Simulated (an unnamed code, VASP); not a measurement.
# CsPbBr3: VASP beside the unnamed code

Aim: how closely do two programs agree when they are given the same cell, functional and k mesh? The cell is taken from a series of runs on this material, whose earlier steps may have relaxed, scaled, displaced or heated it; both programs get it as it stands.

Calculated with the unnamed code; plane waves, with VASP 6.6.1 beside it; r2SCAN.

## 1. Starting point

Symmetry: Pm-3m, No. 221, cubic system. Conventional cell: a = 5.943 Å, b = 5.943 Å, c = 5.943 Å, α = 90.00°, β = 90.00°, γ = 90.00°. Nearest to Cs lie 12 Br at 4.20 Å. Nearest to Pb lie 6 Br at 2.97 Å. Nearest to Br lie 2 Pb at 2.97 Å and 4 Cs at 4.20 Å. Farther neighbours and most contacts between anions are not listed.

As a file:

```xyz
5
Lattice="5.9426 0.0000 0.0000 0.0000 5.9426 0.0000 0.0000 0.0000 5.9426" Properties=species:S:1:pos:R:3 pbc="T T T"
Cs    0.0000    0.0000    0.0000
Pb    2.9713    2.9713    2.9713
Br    0.0000    2.9713    2.9713
Br    2.9713    0.0000    2.9713
Br    2.9713    2.9713    0.0000
```

## 2. VASP: elastic constants, r2SCAN

Elastic constants are differences of stresses under small strains, so they test the stress and the mesh.

Lines of VASP's logs that name or quote its potential files are left out.

File INCAR:

```
SYSTEM = CsPbBr3
PREC = Accurate
ENCUT = 550
EDIFF = 1E-08
NELM = 120
ISMEAR = 0
SIGMA = 0.02
LREAL = .FALSE.
ALGO = Normal
METAGGA = R2SCAN
LASPH = .TRUE.
NBANDS = 28
LORBIT = 11
LWAVE = .FALSE.
LCHARG = .FALSE.
ISIF = 3
IBRION = 6
NFREE = 2
POTIM = 0.015
NSW = 1
GGA_COMPAT = .FALSE.
EFERMI = MIDGAP
LMIXTAU = .TRUE.
KPAR = 2
```

File POSCAR:

```
CsPbBr3
1.0
    5.9425925599      0.0000000000      0.0000000000
    0.0000000000      5.9425925599      0.0000000000
    0.0000000000      0.0000000000      5.9425925599
Cs Pb Br
1 1 3
Direct
    0.0000000000      0.0000000000      0.0000000000
    0.5000000000      0.5000000000      0.5000000000
    0.0000000000      0.5000000000      0.5000000000
    0.5000000000      0.0000000000      0.5000000000
    0.5000000000      0.5000000000      0.0000000000
```

File KPOINTS:

```
Automatic mesh
0
Gamma
4 4 4
0 0 0
```

The projector-augmented-wave data sets are Cs_sv, Pb_d and Br (PBE family, release 64).

Launch:

```console
$ mpirun -np 2 vasp_std
```

Numbers of over 12 decimals in the logs are rounded to 6 here.

Output:

```text
[banner, memory and clock lines left out]
running    2 mpi-ranks, on    1 nodes
 distrk:  each k-point on    1 cores,    2 groups
 distr:  one band on    1 cores,    1 groups

 POSCAR found type information on POSCAR CsPbBr
 POSCAR found :  3 types and       5 ions
|                                                                             |
|               ----> ADVICE to this user running VASP <----                  |
|                                                                             |
|     You enforced a specific xc type in the INCAR file but a different       |
|     [... a line on the potential file left out ...]
|     I HOPE YOU KNOW WHAT YOU ARE DOING!                                     |
|                                                                             |

 LDA part: xc-table for (None), standard interpolation
 POSCAR, INCAR and KPOINTS ok, starting setup
 FFT: planning ... GRIDC
 FFT: planning ... GRID_SOFT
 FFT: planning ... GRID
 WAVECAR not read
 entering main loop
       N       E                     dE             d eps       ncg     rms          rms(c)
DAV:   1     0.287055948968E+03    0.28706E+03   -0.19499E+04   560   0.147E+03
DAV:   2    -0.857316947664E+02   -0.37279E+03   -0.35865E+03   688   0.323E+02
DAV:   3    -0.136737785490E+03   -0.51006E+02   -0.50670E+02   688   0.130E+02
DAV:   4    -0.138545607748E+03   -0.18078E+01   -0.18009E+01   696   0.307E+01
DAV:   5    -0.138602083137E+03   -0.56475E-01   -0.56459E-01   748   0.483E+00    0.371E+00
DAV:   6    -0.132556234664E+03    0.60458E+01   -0.29959E+00   728   0.269E+01    0.286E+00
DAV:   7    -0.127042488025E+03    0.55137E+01   -0.15281E+00   588   0.756E+00    0.141E+00
DAV:   8    -0.128044090221E+03   -0.10016E+01   -0.61833E-01   672   0.467E+00    0.607E-01
DAV:   9    -0.128130378911E+03   -0.86289E-01   -0.36367E-01   576   0.430E+00    0.627E-01
DAV:  10    -0.128451368839E+03   -0.32099E+00   -0.23383E-01   596   0.389E+00    0.157E-01
DAV:  11    -0.128452215116E+03   -0.84628E-03   -0.21023E-01   560   0.385E+00    0.295E-01
DAV:  12    -0.128447440857E+03    0.47743E-02   -0.25136E-02   616   0.127E+00    0.194E-01
DAV:  13    -0.128454034859E+03   -0.65940E-02   -0.14714E-02   592   0.104E+00    0.187E-01
DAV:  14    -0.128456340352E+03   -0.23055E-02   -0.78445E-03   640   0.771E-01    0.580E-02
DAV:  15    -0.128456868333E+03   -0.52798E-03   -0.68749E-04   680   0.263E-01    0.458E-02
DAV:  16    -0.128458060937E+03   -0.11926E-02   -0.79791E-04   584   0.274E-01    0.340E-02
DAV:  17    -0.128458119169E+03   -0.58233E-04   -0.20994E-04   596   0.145E-01    0.211E-02
DAV:  18    -0.128458152243E+03   -0.33074E-04   -0.98378E-06   740   0.233E-02    0.160E-02
DAV:  19    -0.128458145265E+03    0.69777E-05   -0.63475E-06   624   0.239E-02    0.160E-02
DAV:  20    -0.128458223081E+03   -0.77815E-04   -0.11924E-05   644   0.315E-02    0.121E-02
DAV:  21    -0.128458267292E+03   -0.44211E-04   -0.27795E-05   592   0.475E-02    0.748E-03
DAV:  22    -0.128458267649E+03   -0.35647E-06   -0.94727E-07   768   0.620E-03    0.911E-03
DAV:  23    -0.128458267647E+03    0.11164E-08   -0.13307E-08   568   0.664E-04
   1 F= -.12845827E+03 E0= -.12845827E+03  d E =0.000000E+00
[...]
15 F= -.12845826E+03 E0= -.12845826E+03  d E =0.000000E+00
[...]
16 F= -.12845810E+03 E0= -.12845810E+03  d E =0.000000E+00
[...]
17 F= -.12845810E+03 E0= -.12845810E+03  d E =0.000000E+00
[...]
18 F= -.12845808E+03 E0= -.12845808E+03  d E =0.000000E+00
[...]
19 F= -.12845808E+03 E0= -.12845808E+03  d E =0.000000E+00
[...]
20 F= -.12845825E+03 E0= -.12845825E+03  d E =0.000000E+00
 Finite differences progress:
  Degree of freedom:  10/ 10
  Displacement:        1/  2
  Total:              19/ 20
 bond charge predicted
       N       E                     dE             d eps       ncg     rms          rms(c)
DAV:   1    -0.128453666935E+03    0.45856E-02   -0.98612E-01  1580   0.328E+00    0.217E-01
DAV:   2    -0.128455232849E+03   -0.15659E-02   -0.31817E-02  1672   0.727E-01    0.723E-02
DAV:   3    -0.128458229004E+03   -0.29962E-02   -0.27065E-03  1512   0.384E-01    0.739E-02
DAV:   4    -0.128456983922E+03    0.12451E-02   -0.12043E-03  1512   0.228E-01    0.260E-02
DAV:   5    -0.128458242811E+03   -0.12589E-02   -0.87417E-04  1512   0.208E-01    0.114E-02
DAV:   6    -0.128458190838E+03    0.51973E-04   -0.74867E-05  1680   0.585E-02    0.616E-03
DAV:   7    -0.128458246973E+03   -0.56135E-04   -0.34356E-05  1588   0.395E-02    0.258E-03
DAV:   8    -0.128458251068E+03   -0.40950E-05   -0.39557E-06  1864   0.145E-02    0.860E-04
DAV:   9    -0.128458252449E+03   -0.13810E-05   -0.75221E-07  1656   0.601E-03    0.398E-04
DAV:  10    -0.128458252512E+03   -0.63395E-07   -0.96491E-08  1796   0.221E-03    0.209E-04
DAV:  11    -0.128458252541E+03   -0.28252E-07   -0.40043E-08  1508   0.145E-03    0.243E-04
DAV:  12    -0.128458252546E+03   -0.49190E-08   -0.43130E-09  1324   0.540E-04
  21 F= -.12845825E+03 E0= -.12845825E+03  d E =0.000000E+00
 Finite differences progress:
  Degree of freedom:  10/ 10
  Displacement:        2/  2
  Total:              20/ 20
```

Hardware: 2 MPI ranks of Intel Xeon Platinum 8488C (Sapphire Rapids), shared host.

From OUTCAR (step 2):

```text
ion  position               nearest neighbor table
   1  0.000  0.000  0.000-
   2  0.500  0.500  0.500-   3 2.97   4 2.97   5 2.97   5 2.97   4 2.97   3 2.97
   3  0.000  0.500  0.500-   2 2.97   2 2.97
   4  0.500  0.000  0.500-   2 2.97   2 2.97
   5  0.500  0.500  0.000-   2 2.97   2 2.97

  LATTYP: Found a simple cubic cell.
 ALAT       =     5.9425925599

 Subroutine GETGRP returns: Found 48 space group operations
 (whereof 48 operations were pure point group operations)

The static configuration has the point symmetry O_h .

 Found     10 irreducible k-points:

   k-points           NKPTS =     10   k-points in BZ     NKDIM =     10   number of bands    NBANDS=     28

   dimension x,y,z NGX =    48 NGY =   48 NGZ =   48
   dimension x,y,z NGXF=    96 NGYF=   96 NGZF=   96

   ENCUT  =  550.0 eV  40.42 Ry    6.36 a.u.  11.36 11.36 11.36*2*pi/ulx,y,z

   NELECT =      44.0000    total number of electrons

 k-points in reciprocal lattice and weights: Automatic mesh
   0.00000000  0.00000000  0.00000000       0.016
   0.25000000  0.00000000  0.00000000       0.094
   0.50000000  0.00000000  0.00000000       0.047
   0.25000000  0.25000000  0.00000000       0.188
   0.50000000  0.25000000  0.00000000       0.188
   0.50000000  0.50000000  0.00000000       0.047
   0.25000000  0.25000000  0.25000000       0.125
   0.50000000  0.25000000  0.25000000       0.188
   0.50000000  0.50000000  0.25000000       0.094
   0.50000000  0.50000000  0.50000000       0.016

 average (electrostatic) potential at core
       1 -55.7628       2-102.5372       3 -68.9704       4 -68.9703       5 -68.9703

 E-fermi :   1.6726

 k-point     1 :       0.0000    0.0000    0.0000
  band No.  band energies     occupation
    ...
     18      -1.4224      2.00000
     19      -1.4224      2.00000
     20      -1.3190      2.00000
     21      -1.3189      2.00000
     22      -1.3189      2.00000
     23       4.3090      0.00000
     24       5.3524      0.00000
     25       5.3525      0.00000
     26       6.1718      0.00000
     27       6.1724      0.00000
    ...

 k-point     2 :       0.2500    0.0000    0.0000
  band No.  band energies     occupation
    ...
     18      -1.4849      2.00000
     19      -1.4769      2.00000
     20      -1.3718      2.00000
     21      -1.3718      2.00000
     22      -1.2886      2.00000
     23       4.8369      0.00000
     24       5.3762      0.00000
     25       5.7300      0.00000
     26       5.7844      0.00000
     27       6.3661      0.00000
    ...

 k-point     3 :       0.5000    0.0000    0.0000
  band No.  band energies     occupation
    ...
     18      -1.5610      2.00000
     19      -1.5343      2.00000
     20      -1.4129      2.00000
     21      -1.4128      2.00000
     22      -0.7503      2.00000
     23       3.6711      0.00000
     24       5.7163      0.00000
     25       6.2868      0.00000
     26       6.3394      0.00000
     27       6.3901      0.00000
    ...

  Total        0.0296536      0.0306385      0.0303899      0.0000000      0.0000000      0.0000000
  in kB        0.2263913      0.2339109      0.2320132      0.0000000      0.0000000      0.0000000
  external PRESSURE =       0.2307718 kB  Pullay stress =       0.0000000 kB

  energy-cutoff  :      550.00
  volume of cell :      209.86
      direct lattice vectors                 reciprocal lattice vectors
     5.942592560  0.000000000  0.000000000     0.168276723  0.000000000  0.000000000
     0.000000000  5.942592560  0.000000000     0.000000000  0.168276723  0.000000000
     0.000000000  0.000000000  5.942592560     0.000000000  0.000000000  0.168276723

[...]
YZ          -0.0000      0.0000      0.0000      0.0000     48.0533      0.0000
 ZX          -0.0000     -0.0000      0.0000      0.0000      0.0000     48.0533
 --------------------------------------------------------------------------------

 Eigenvectors and eigenvalues of the dynamical matrix
 ----------------------------------------------------

   1 f  =    2.574908 THz    16.178624 2PiTHz   85.889683 cm-1    10.648959 meV
             X         Y         Z           dx          dy          dz
      0.000000  0.000000  0.000000     0.000947   -0.021837    0.000000
      2.971296  2.971296  2.971296     0.019058   -0.439592    0.000000
      0.000000  2.971296  2.971296    -0.038566   -0.080825   -0.000000
      2.971296  0.000000  2.971296     0.003504    0.889573    0.000000
      2.971296  2.971296  0.000000     0.003504   -0.080825    0.000000

   2 f  =    2.574908 THz    16.178624 2PiTHz   85.889683 cm-1    10.648959 meV
             X         Y         Z           dx          dy          dz
      0.000000  0.000000  0.000000    -0.000000    0.000000   -0.021858
      2.971296  2.971296  2.971296    -0.000000    0.000000   -0.440005
      0.000000  2.971296  2.971296     0.000000    0.000000   -0.080901
      2.971296  0.000000  2.971296    -0.000000   -0.000000   -0.080901
      2.971296  2.971296  0.000000    -0.000000    0.000000    0.890409

   3 f  =    2.574908 THz    16.178624 2PiTHz   85.889683 cm-1    10.648959 meV
             X         Y         Z           dx          dy          dz
      0.000000  0.000000  0.000000     0.021837    0.000947   -0.000000
      2.971296  2.971296  2.971296     0.439592    0.019058    0.000000
      0.000000  2.971296  2.971296    -0.889573    0.003504    0.000000
      2.971296  0.000000  2.971296     0.080825   -0.038566   -0.000000
      2.971296  2.971296  0.000000     0.080825    0.003504    0.000000

   4 f  =    1.098128 THz     6.899743 2PiTHz   36.629617 cm-1     4.541492 meV
             X         Y         Z           dx          dy          dz
      0.000000  0.000000  0.000000    -0.242863    0.243728    0.047134
      2.971296  2.971296  2.971296     0.453665   -0.455280   -0.088046
      0.000000  2.971296  2.971296     0.160998    0.316027    0.061116
      2.971296  0.000000  2.971296    -0.314905   -0.161571    0.061116
      2.971296  2.971296  0.000000    -0.314905    0.316027   -0.031246

   5 f  =    1.098128 THz     6.899743 2PiTHz   36.629617 cm-1     4.541492 meV
             X         Y         Z           dx          dy          dz
      0.000000  0.000000  0.000000     0.245592    0.245510   -0.004079
      2.971296  2.971296  2.971296    -0.458763   -0.458609    0.007620
      0.000000  2.971296  2.971296    -0.162807    0.318337   -0.005289
      2.971296  0.000000  2.971296     0.318444   -0.162752   -0.005289
      2.971296  2.971296  0.000000     0.318444    0.318337    0.002704

   6 f  =    1.098128 THz     6.899743 2PiTHz   36.629617 cm-1     4.541492 meV
             X         Y         Z           dx          dy          dz
      0.000000  0.000000  0.000000    -0.036184    0.030479   -0.344048
      2.971296  2.971296  2.971296     0.067590   -0.056935    0.642677
      0.000000  2.971296  2.971296     0.023987    0.039521   -0.446106
      2.971296  0.000000  2.971296    -0.046917   -0.020205   -0.446106
      2.971296  2.971296  0.000000    -0.046917    0.039521    0.228075

   7 f  =    0.592742 THz     3.724310 2PiTHz   19.771759 cm-1     2.451385 meV
             X         Y         Z           dx          dy          dz
      0.000000  0.000000  0.000000    -0.000000    0.000000   -0.000000
      2.971296  2.971296  2.971296    -0.000000    0.000000   -0.000000
      0.000000  2.971296  2.971296    -0.000000   -0.480441   -0.381272
      2.971296  0.000000  2.971296    -0.351864   -0.000000    0.381272
      2.971296  2.971296  0.000000     0.351864    0.480441   -0.000000

   8 f  =    0.592742 THz     3.724310 2PiTHz   19.771759 cm-1     2.451385 meV
             X         Y         Z           dx          dy          dz
      0.000000  0.000000  0.000000     0.000000   -0.000000   -0.000000
      2.971296  2.971296  2.971296     0.000000   -0.000000   -0.000000
      0.000000  2.971296  2.971296     0.000000   -0.337566    0.593889
      2.971296  0.000000  2.971296    -0.182607   -0.000000   -0.593889
      2.971296  2.971296  0.000000     0.182607    0.337566   -0.000000

   9 f  =    0.592742 THz     3.724310 2PiTHz   19.771759 cm-1     2.451385 meV
             X         Y         Z           dx          dy          dz
      0.000000  0.000000  0.000000    -0.000000   -0.000000    0.000000
      2.971296  2.971296  2.971296    -0.000000    0.000000    0.000000
      0.000000  2.971296  2.971296    -0.000000    0.393987    0.043905
      2.971296  0.000000  2.971296    -0.585531    0.000000   -0.043905
      2.971296  2.971296  0.000000     0.585531   -0.393987    0.000000

  10 f  =    0.244946 THz     1.539041 2PiTHz    8.170518 cm-1     1.013015 meV
             X         Y         Z           dx          dy          dz
      0.000000  0.000000  0.000000     0.164244    0.828678   -0.026100
      2.971296  2.971296  2.971296    -0.008190   -0.041323    0.001301
      0.000000  2.971296  2.971296    -0.013210   -0.366352    0.011538
      2.971296  0.000000  2.971296    -0.072611   -0.066650    0.011538
      2.971296  2.971296  0.000000    -0.072611   -0.366352    0.002099

  11 f  =    0.244946 THz     1.539041 2PiTHz    8.170518 cm-1     1.013015 meV
             X         Y         Z           dx          dy          dz
      0.000000  0.000000  0.000000    -0.005145   -0.025588   -0.844798
      2.971296  2.971296  2.971296     0.000257    0.001276    0.042126
      0.000000  2.971296  2.971296     0.000414    0.011312    0.373478
      2.971296  0.000000  2.971296     0.002274    0.002058    0.373478
      2.971296  2.971296  0.000000     0.002274    0.011312    0.067947

  12 f  =    0.244946 THz     1.539041 2PiTHz    8.170518 cm-1     1.013015 meV
             X         Y         Z           dx          dy          dz
      0.000000  0.000000  0.000000    -0.829073    0.164324    0.000072
      2.971296  2.971296  2.971296     0.041342   -0.008194   -0.000004
      0.000000  2.971296  2.971296     0.066682   -0.072646   -0.000032
      2.971296  0.000000  2.971296     0.366526   -0.013216   -0.000032
      2.971296  2.971296  0.000000     0.366526   -0.072646   -0.000006

  13 f/i=    0.036383 THz     0.228598 2PiTHz    1.213591 cm-1     0.150466 meV
             X         Y         Z           dx          dy          dz
      0.000000  0.000000  0.000000     0.093828    0.384092   -0.090667
      2.971296  2.971296  2.971296     0.143292    0.586575   -0.138465
      0.000000  2.971296  2.971296     0.089449    0.368013   -0.086872
      2.971296  0.000000  2.971296     0.089900    0.366165   -0.086872
      2.971296  2.971296  0.000000     0.089900    0.368013   -0.086436

  14 f/i=    0.036383 THz     0.228598 2PiTHz    1.213591 cm-1     0.150466 meV
             X         Y         Z           dx          dy          dz
      0.000000  0.000000  0.000000     0.393778   -0.097301   -0.004689
      2.971296  2.971296  2.971296     0.601368   -0.148596   -0.007161
      0.000000  2.971296  2.971296     0.375399   -0.093228   -0.004493
      2.971296  0.000000  2.971296     0.377294   -0.092760   -0.004493
      2.971296  2.971296  0.000000     0.377294   -0.093228   -0.004470

  15 f/i=    0.036383 THz     0.228598 2PiTHz    1.213591 cm-1     0.150466 meV
             X         Y         Z           dx          dy          dz
      0.000000  0.000000  0.000000     0.026188    0.086929    0.395358
      2.971296  2.971296  2.971296     0.039993    0.132756    0.603781
      0.000000  2.971296  2.971296     0.024965    0.083290    0.378808
      2.971296  0.000000  2.971296     0.025091    0.082872    0.378808
      2.971296  2.971296  0.000000     0.025091    0.083290    0.376906

 ELASTIC MODULI CONTR FROM IONIC RELAXATION (kBar)
 Direction    XX          YY          ZZ          XY          YZ          ZX
 --------------------------------------------------------------------------------
 XX           0.0000      0.0000      0.0000      0.0000      0.0000      0.0000
 YY           0.0000      0.0000      0.0000      0.0000      0.0000      0.0000
 ZZ           0.0000      0.0000      0.0000      0.0000      0.0000      0.0000
 XY           0.0000      0.0000      0.0000      0.0000      0.0000      0.0000
 YZ           0.0000      0.0000      0.0000      0.0000      0.0000      0.0000
 ZX           0.0000      0.0000      0.0000      0.0000      0.0000      0.0000
 --------------------------------------------------------------------------------

 TOTAL ELASTIC MODULI (kBar)
 Direction    XX          YY          ZZ          XY          YZ          ZX
 --------------------------------------------------------------------------------
 XX         506.3940     68.4136     68.4136      0.0000     -0.0000     -0.0000
 YY          68.4136    506.3940     68.4136      0.0000      0.0000     -0.0000
 ZZ          68.4136     68.4136    506.3940     -0.0000      0.0000      0.0000
 XY           0.0000      0.0000     -0.0000     48.0533      0.0000      0.0000
 YZ          -0.0000      0.0000      0.0000      0.0000     48.0533      0.0000
 ZX          -0.0000     -0.0000      0.0000      0.0000      0.0000     48.0533
 --------------------------------------------------------------------------------

 total charge
# of ion       s       p       d       tot
------------------------------------------
    1        1.843   4.718   0.009   6.570
    2        1.507   0.427   9.846  11.779
    3        1.605   3.295   0.007   4.906
    4        1.605   3.295   0.007   4.906
    5        1.605   3.295   0.007   4.906
--------------------------------------------------
tot          8.164  15.030   9.874  33.068

[... 3 further parts left out ...]
```

Levels, forces or a CONTCAR printed for this step are those of its last displaced cell, not of the structure at rest.

(Part 1 of 2 ends here.)

[Lines on the potential files, build, host, timing and source positions are cut from VASP's logs without a mark.]

[Logs are printed without paths, hosts, clocks, repeated set-up lines and the standing remarks that a program may print on its own settings, such as how far it seeks lower states.]

[Hosts, paths, dates, database ids (printed as entryN), source tags and the programs' standing remarks are cut or masked in the printed files.]

[VASP runs that did not converge can be left out without a line of their own.]
